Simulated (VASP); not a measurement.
Mg2Ti:

```
CELL_PARAMETERS angstrom
2.64702 1.52826 5.13799
-2.64702 1.52826 5.13799
0.00000 -3.05652 5.13799
ATOMIC_POSITIONS crystal
Ti 0.16758 0.16758 0.16758
Ti 0.83242 0.83242 0.83242
Mg 0.66852 0.33148 0.00000
Mg 0.50000 0.50000 0.50000
Mg 0.00000 0.66852 0.33148
Mg 0.33148 0.00000 0.66852
```

The cell comes from a database or a generator and needn't be the stable form of this composition.

```yaml
Program: VASP 6.6.1
Task: single point
Functional: PBE
Potentials_or_basis: VASP PAW PBE potentials, release 64 (Ti_sv, Mg)
Cutoff: 520 eV
k_mesh: 6 × 6 × 6
Occupations: fermi-dirac, width 0.05 eV
Spin: no spin polarisation
```

On this cell: pressure -1.2 GPa; largest force 0.333 eV/Å; band gap on the k mesh none (metal or under the smearing width).

The same run follows on a disturbed copy (atoms moved at random, drawn with an rms of 0.05 Å):

```
CELL_PARAMETERS angstrom
2.64702 1.52826 5.13799
-2.64702 1.52826 5.13799
0.00000 -3.05652 5.13799
ATOMIC_POSITIONS crystal
Ti 0.16278 0.17446 0.16218
Ti 0.81803 0.84350 0.83854
Mg 0.66315 0.33000 0.00567
Mg 0.50192 0.49354 0.50302
Mg 0.00237 0.66808 0.32440
Mg 0.33628 0.99240 0.67668
```

Problem. What changes?

Solution. The energy (extrapolated to zero smearing) moves by +2.5 meV/atom; pressure -1.1 GPa; largest force 0.322 eV/Å; band gap on the k mesh none (metal or under the smearing width).

Forces in eV/Å, atoms in the order of the input:
```
Ti   0.181 -0.025 -0.258
Ti   0.192 -0.046  0.254
Mg   0.074  0.097  0.040
Mg  -0.256  0.063  0.028
Mg  -0.030 -0.205  0.122
Mg  -0.162  0.116 -0.185
```

Stress tensor (GPa, compression positive):
```
-1.09 -0.03  0.00
-0.03 -1.60 -0.04
 0.00 -0.04 -0.61
```

Of two timed runs behind this (PBE single point; inputs of 6 atoms), the shorter needed 3.3 min of wall time and the longer 12 min, on one MPI rank of Intel Xeon Platinum 8259CL (Skylake/Cascade Lake). Launch command: `mpirun -np 1 vasp_std > vasp.out`. The hosts were shared, so the times are rough.
